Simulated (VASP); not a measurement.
# Zr3Tl (P4/mmm) in VASP: further runs

Zr3Tl is run at these levels: PBEsol; tasks: single point.

Everything below comes from runs of VASP 6.6.1. Logs are shortened: lines on timing, memory, paths and dates and some standing lists are left out, and cuts for length are marked.

## 1. The cell of the first run

The structure is tetragonal, space group P4/mmm (No. 123). Conventional cell: a = 4.429 Å, b = 4.429 Å, c = 4.565 Å, α = 90.00°, β = 90.00°, γ = 90.00°. Within 4.1 Å of Zr (site symmetry mmm) lie 8 Zr at 3.13 to 3.18 Å and 4 Tl at 3.18 Å. Zr (site symmetry 4/mmm) has 4 Tl at 3.13 Å and 8 Zr at 3.18 Å within 4.1 Å. Tl (site symmetry 4/mmm) has 12 Zr at 3.13 to 3.18 Å within 4.1 Å.

## 2. Single point, PBEsol

Input file INCAR:

```
SYSTEM = Zr3Tl
  PREC = Accurate
  ENCUT = 520
  EDIFF = 1E-6
  ISMEAR = -1
  SIGMA = 0.1
  LREAL = .FALSE.
  LASPH = .TRUE.
  NELM = 60
  ALGO = Normal
  ISIF = 2
  LWAVE = .FALSE.
  LCHARG = .FALSE.
  GGA = PS
  NBANDS = 32
```

Input file KPOINTS:

```
regular mesh
0
G
  8 8 8
  0 0 0
```

Input file POSCAR:

```
Zr3Tl
1.0
    4.4291610000      0.0000000000      0.0000000000
    0.0000000000      4.4291610000      0.0000000000
    0.0000000000      0.0000000000      4.5647382920
Zr Tl
3 1
Direct
    0.0000000000      0.5000000000      0.5000000000
    0.5000000000      0.0000000000      0.5000000000
    0.5000000000      0.5000000000      0.0000000000
    0.0000000000      0.0000000000      0.0000000000
```

Potentials or basis: VASP PAW PBE potentials, release 64 (Zr_sv, Tl_d).

Command:

```sh
> cat potpaw_PBE.64/Zr_sv/POTCAR potpaw_PBE.64/Tl_d/POTCAR > POTCAR
> mpirun -np 1 vasp_std > vasp.out
```

OUTCAR:

```text
SYSTEM = Zr3Tl
   PREC = Accurate
   ENCUT = 520
   EDIFF = 1E-6
   ISMEAR = -1
   LREAL = .FALSE.
   LASPH = .TRUE.
   NELM = 60
   ISIF = 2
   GGA = PS

 ion  position               nearest neighbor table
   1  0.000  0.500  0.500-   2 3.13   2 3.13   2 3.13   2 3.13   4 3.18   3 3.18   4 3.18   4 3.18
                             4 3.18   3 3.18   3 3.18   3 3.18
   2  0.500  0.000  0.500-   1 3.13   1 3.13   1 3.13   1 3.13   4 3.18   3 3.18   3 3.18   3 3.18
                             4 3.18   4 3.18   4 3.18   3 3.18
   3  0.500  0.500  0.000-   4 3.13   4 3.13   4 3.13   4 3.13   2 3.18   2 3.18   2 3.18   2 3.18
                             1 3.18   1 3.18   1 3.18   1 3.18
   4  0.000  0.000  0.000-   3 3.13   3 3.13   3 3.13   3 3.13   2 3.18   1 3.18   2 3.18   1 3.18
                             2 3.18   1 3.18   2 3.18   1 3.18

  LATTYP: Found a simple tetragonal cell.
 ALAT       =     4.4291610000
 C/A-ratio  =     1.0306101521

  Lattice vectors:

 A1 = (   4.4291610000,   0.0000000000,   0.0000000000)
 A2 = (   0.0000000000,   4.4291610000,   0.0000000000)
 A3 = (   0.0000000000,   0.0000000000,   4.5647382920)

Analysis of symmetry for initial positions (statically):
=====================================================================
 Subroutine PRICEL returns:
 Original cell was already a primitive cell.

 Routine SETGRP: Setting up the symmetry group for a
 simple tetragonal supercell.

 Subroutine GETGRP returns: Found 16 space group operations
 (whereof 16 operations were pure point group operations)
 out of a pool of 16 trial point group operations.

The static configuration has the point symmetry D_4h.

Analysis of symmetry for dynamics (positions and initial velocities):
=====================================================================
 Subroutine PRICEL returns:
 Original cell was already a primitive cell.

 Routine SETGRP: Setting up the symmetry group for a
 simple tetragonal supercell.

 Subroutine GETGRP returns: Found 16 space group operations
 (whereof 16 operations were pure point group operations)
 out of a pool of 16 trial point group operations.

The dynamic configuration has the point symmetry D_4h.

 Subroutine INISYM returns: Found 16 space group operations
 (whereof 16 operations are pure point group operations),
 and found     1 'primitive' translations

----------------------------------------------------------------------------------------
[... 96 lines left out ...]
   NELM   =     60;   NELMIN=  2; NELMDL= -5     # of ELM steps
   EDIFF  = 0.1E-05   stopping-criterion for ELM
   LREAL  =      F    real-space projection
   EDIFFG = 0.1E-04   stopping-criterion for IOM
   NSW    =      0    number of steps for IOM
   IBRION =     -1    ionic relax: 0-MD 1-quasi-New 2-CG
   NFREE  =      0    steps in history (QN), initial steepest desc. (CG)
   ISIF   =      2    stress and relaxation
   ISYM   =      2    0-nonsym 1-usesym 2-fastsym
   POTIM  = 0.5000    time-step for ionic-motion
   TEBEG  =    0.0;   TEEND  =   0.0 temperature during run
   PSTRESS=    0.0 pullay stress
   NELECT =      49.0000    total number of electrons
   NUPDOWN=      -1.0000    fix difference up-down
   EMIN   =  10.00;   EMAX   =-10.00  energy-range for DOS
   EFERMI =   0.00;   METHOD = LEGACY
   ISMEAR =    -1;   SIGMA  =   0.10  broadening in eV -4-tet -1-fermi 0-gaus
   EFERMI_NEDOS =   21; number of points for ismear=-14 and -15
   IALGO  =     38    algorithm
   IMIX   =      4    mixing-type and parameters
     AMIX     =   0.40;   BMIX     =  1.00
     AMIX_MAG =   1.60;   BMIX_MAG =  1.00
  volume/ion in A,a.u.               =      22.39       151.08
  Fermi-wavevector in a.u.,A,eV,Ry     =   1.339021  2.530382 24.394921  1.792976
  Thomas-Fermi vector in A             =   2.467445
   LORBIT       =      0    0 simple, 1 ext, 2 COOP (PROOUT), +10 PAW based schemes
   GGA     = PS    functional components
   LHFCALC =     F    Hartree Fock is set to
   AEXX    =    0.0000 exact exchange contribution
   IVDW    =     0    specifies the selected vdW correction
   LEPSILON=     F    determine dielectric tensor
   LRPA    =     F    only Hartree local field effects (RPA)
 non-spin polarized calculation
  energy-cutoff  :      520.00
  volume of cell :       89.55
 maximum number of plane-waves:      2444
 NGX is ok and might be reduce to    36
   NGX = 17   NGY = 17   NGZ = 17

 number of electron      48.9999999 magnetization

 Free energy of the ion-electron system (eV)
  ---------------------------------------------------
  ext. energy  EPLUGINS =         0.00000000
  ---------------------------------------------------
  free energy    TOTEN  =       -30.63044645 eV

  energy without entropy =      -30.50966186  energy(sigma->0) =      -30.57005416

 E-fermi :   9.1990     XC(G=0): -11.4593

 val. band max:        9.1968506293   @ k =   0.3750   0.2500   0.1250
 cond. band min:       9.2086351317   @ k =   0.0000   0.0000   0.5000
 fundamental gap:      0.0117845024
 Fermi energy:         9.1990208278

 k-point     1 :       0.0000    0.0000    0.0000
  band No.  band energies     occupation
      1     -39.4774      2.00000
      2     -39.3282      2.00000
      3     -39.2948      2.00000
      4     -17.8364      2.00000
      5     -17.8340      2.00000
      6     -17.8340      2.00000
[... 829 lines left out ...]
     31      11.6873      0.00000
     32      12.2086      0.00000

 [... further k-points ...]

------------------------ aborting loop because EDIFF is reached ----------------------------------------

  FORCE on cell =-STRESS in cart. coord.  units (eV):
  Direction    XX          YY          ZZ          XY          YZ          ZX
  --------------------------------------------------------------------------------------
  -------------------------------------------------------------------------------------
  Total       -1.6574986     -1.6574986     -2.5330640      0.0000000     -0.0000000     -0.0000000
  in kB      -29.6554779    -29.6554779    -45.3208369      0.0000000     -0.0000000     -0.0000000
  external PRESSURE =     -34.8772642 kB  Pullay stress =       0.0000000 kB

 VOLUME and BASIS-vectors are now :
 -----------------------------------------------------------------------------
  energy-cutoff  :      520.00
  volume of cell :       89.55
      direct lattice vectors                 reciprocal lattice vectors
     4.429161000  0.000000000  0.000000000     0.225776394  0.000000000  0.000000000
     0.000000000  4.429161000  0.000000000     0.000000000  0.225776394  0.000000000
     0.000000000  0.000000000  4.564738292     0.000000000  0.000000000  0.219070610

 POSITION                                       TOTAL-FORCE (eV/Angst)
 -----------------------------------------------------------------------------------
      0.00000      2.21458      2.28237         0.000000      0.000000      0.000000
      2.21458      0.00000      2.28237         0.000000      0.000000      0.000000
      2.21458      2.21458      0.00000         0.000000      0.000000      0.000000
      0.00000      0.00000      0.00000         0.000000      0.000000      0.000000
 -----------------------------------------------------------------------------------
    total drift:                                0.000000      0.000000      0.000000

  FREE ENERGIE OF THE ION-ELECTRON SYSTEM (eV)
  ---------------------------------------------------
  free  energy   TOTEN  =       -30.6304464539 eV

  energy  without entropy=      -30.5096618617  energy(sigma->0) =      -30.57005416
```

Wall time 4.3 min (1 thread of Intel Xeon 8259CL, shared host); peak memory 0.33 GiB.

What came out:

| Property | Result |
| --- | --- |
| Free energy | -30.6304 eV |
| Pressure | -3.5 GPa |
| Band gap on the k mesh | zero (an odd number of electrons rules out a gap without spin polarisation) |

Stress tensor (GPa, compression positive):
```
-2.97  0.00  0.00
 0.00 -2.97  0.00
 0.00  0.00 -4.53
```

Caveat: the cell stands under tension; the PAW data sets were made with another functional, which shifts forces and pressure a little; spin-orbit coupling is left out, which moves the levels of the heavy elements.

## 3. Single point, PBEsol

Input file INCAR:

```
  PREC = Accurate
  ENCUT = 520
  EDIFF = 1E-7
  ISMEAR = -1
  SIGMA = 0.1
  LREAL = F
  LASPH = T
  NELM = 60
  ALGO = Normal
  ISIF = 2
  LWAVE = F
  LCHARG = T
  GGA = PS
  LELF = T
  LVHAR = T
  NBANDS = 32
```

Input file KPOINTS:

```
regular mesh
0
Gamma
  8 8 8
```

Input file POSCAR:

```
Zr3Tl
1.0
    4.5186390000      0.0000000000      0.0000000000
    0.0000000000      4.5186390000      0.0000000000
    0.0000000000      0.0000000000      4.3857464954
Zr Tl
3 1
Direct
    0.0000000000      0.5000000000      0.5000000000
    0.5000000000      0.0000000000      0.5000000000
    0.5000000000      0.5000000000      0.0000000000
    0.0000000000      0.0000000000      0.0000000000
```

Potentials or basis: VASP PAW PBE potentials, release 64 (Zr_sv, Tl_d).

Command:

```sh
> cat potpaw_PBE.64/Zr_sv/POTCAR potpaw_PBE.64/Tl_d/POTCAR > POTCAR
> mpirun -np 1 vasp_std > vasp.out
```

OUTCAR:

```text
PREC = Accurate
   ENCUT = 520
   EDIFF = 1E-7
   ISMEAR = -1
   LREAL = F
   LASPH = T
   NELM = 60
   ISIF = 2
   GGA = PS

 ion  position               nearest neighbor table
   1  0.000  0.500  0.500-   3 3.15   4 3.15   3 3.15   4 3.15   4 3.15   4 3.15   3 3.15   3 3.15
                             2 3.20   2 3.20   2 3.20   2 3.20
   2  0.500  0.000  0.500-   3 3.15   4 3.15   3 3.15   4 3.15   3 3.15   3 3.15   4 3.15   4 3.15
                             1 3.20   1 3.20   1 3.20   1 3.20
   3  0.500  0.500  0.000-   1 3.15   2 3.15   1 3.15   2 3.15   2 3.15   2 3.15   1 3.15   1 3.15
[... 1046 lines left out ...]
  -------------------------------------------------------------------------------------
  Total       -2.2052141     -2.2052141     -1.4388179      0.0000000      0.0000000      0.0000000
  in kB      -39.4550431    -39.4550431    -25.7429077      0.0000000      0.0000000      0.0000000
  external PRESSURE =     -34.8843313 kB  Pullay stress =       0.0000000 kB

 VOLUME and BASIS-vectors are now :
 -----------------------------------------------------------------------------
  energy-cutoff  :      520.00
  volume of cell :       89.55
      direct lattice vectors                 reciprocal lattice vectors
     4.518639000  0.000000000  0.000000000     0.221305575  0.000000000  0.000000000
     0.000000000  4.518639000  0.000000000     0.000000000  0.221305575  0.000000000
     0.000000000  0.000000000  4.385746495     0.000000000  0.000000000  0.228011355

 POSITION                                       TOTAL-FORCE (eV/Angst)
 -----------------------------------------------------------------------------------
      0.00000      2.25932      2.19287         0.000000      0.000000      0.000000
      2.25932      0.00000      2.19287         0.000000      0.000000      0.000000
      2.25932      2.25932      0.00000         0.000000      0.000000      0.000000
      0.00000      0.00000      0.00000         0.000000      0.000000      0.000000
 -----------------------------------------------------------------------------------
    total drift:                                0.000000      0.000000      0.000000

  FREE ENERGIE OF THE ION-ELECTRON SYSTEM (eV)
  ---------------------------------------------------
  free  energy   TOTEN  =       -30.6312887367 eV

  energy  without entropy=      -30.5106406724  energy(sigma->0) =      -30.57096470
```

stdout:

```text
POSCAR found type information on POSCAR ZrTl
 POSCAR found :  2 types and       4 ions
 scaLAPACK will be used
 -----------------------------------------------------------------------------
|                                                                             |
|                                                                             |
|     You enforced a specific xc type in the INCAR file but a different       |
|     I HOPE YOU KNOW WHAT YOU ARE DOING!                                     |
|                                                                             |
 -----------------------------------------------------------------------------

 LDA part: xc-table for (Slater+PW92), standard interpolation
 POSCAR, INCAR and KPOINTS ok, starting setup
 FFT: planning ... GRIDC
 FFT: planning ... GRID_SOFT
 FFT: planning ... GRID
 WAVECAR not read
 entering main loop
```

It took 5.1 min on 1 thread of Intel Xeon 8259CL, shared host; peak memory 0.33 GiB.

What came out:

* Free energy: -30.6313 eV
* Pressure: -3.5 GPa
* Band gap on the k mesh: zero (an odd number of electrons rules out a gap without spin polarisation)

Caveat: the cell stands under tension; the PAW data sets were made with another functional, which shifts forces and pressure a little; spin-orbit coupling is left out, which moves the levels of the heavy elements.
